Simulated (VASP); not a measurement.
Wanted: an ASE script for a VASP 6.6.1 run.

| Property | Result |
| --- | --- |
| Task | density of states |
| Functional | PBE |
| Dispersion | D2 |
| Potentials or basis | VASP PAW PBE potentials, release 64 (O, As, B) |
| Cutoff | 520 eV |
| k mesh | 8 × 8 × 8 |
| Occupations | tetrahedron |
| Spin | no spin polarisation |
| Further INCAR settings | ALGO = Normal; EDIFF = 1.00e-07; NBANDS = 25 |

BAsO4:

```
CELL_PARAMETERS angstrom
-2.22900 2.22900 3.39800
2.22900 -2.22900 3.39800
2.22900 2.22900 -3.39800
ATOMIC_POSITIONS crystal
O 0.70000 0.12000 0.10000
O 0.02000 0.60000 0.90000
As 0.00000 0.00000 0.00000
O 0.88000 0.98000 0.58000
O 0.40000 0.30000 0.42000
B 0.75000 0.25000 0.50000
```

One way to write it, as run:

run.py

```python
from ase.calculators.vasp import Vasp
from ase.dft.dos import DOS
from ase.spacegroup import crystal

atoms = crystal(
    ['As', 'O', 'B'],
    basis=[[0.0, 0.0, 0.0], [0.24, 0.66, 0.36], [0.0, 0.5, 0.25]],
    spacegroup=82,
    setting=1,
    cellpar=[4.458, 4.458, 6.796, 90.0, 90.0, 90.0],
    primitive_cell=True,
)
calc = Vasp(
    directory='calc',
    xc='pbe',
    pp='PBE',
    setups='recommended',
    prec='Accurate',
    encut=520,
    ediff=1e-07,
    ismear=-5,
    sigma=0.05,
    lreal=False,
    lasph=True,
    nelm=60,
    algo='Normal',
    isif=2,
    lwave=False,
    lcharg=False,
    ivdw=1,
    lorbit=11,
    kpts=[8, 8, 8],
    gamma=True,
    nbands=25,
)
atoms.calc = calc

print('energy (eV):', atoms.get_potential_energy())
print('free energy (eV):', atoms.get_potential_energy(force_consistent=True))
print('forces (eV/A):')
print(atoms.get_forces())
print('stress (eV/A^3, Voigt):', atoms.get_stress())
print('Fermi level (eV):', calc.get_fermi_level())
dos = DOS(calc, width=0.1, window=(-10, 10), npts=201)
print('E - E_F (eV), DOS (1/eV)')
for e, g in zip(dos.get_energies(), dos.get_dos()):
    print(f'{e:8.3f} {g:10.4f}')
```

Potentials or basis: VASP PAW PBE potentials, release 64 (O, As, B).

Run with:

```console
$ python run.py
```

It gave:

```json
{
 "Pressure": "10.7 GPa",
 "Largest force": "2.300 eV/Å",
 "Band gap on the k mesh": "5.18 eV, indirect (least direct gap 5.60 eV)",
 "Valence electrons inside the program's atomic spheres": "O 5.17; As 3.11; B 1.91",
 "Dispersion energy per atom": "-0.120 eV"
}
```

Caveat: forces of over 1 eV/Å show positions far from the minimum, so gaps and moduli don't describe the material at rest.

Run time: 3.9 min on 1 thread of AMD EPYC 7R43 64-Core Processor (Zen 3), with other jobs on the host, peak memory 0.25 GiB.
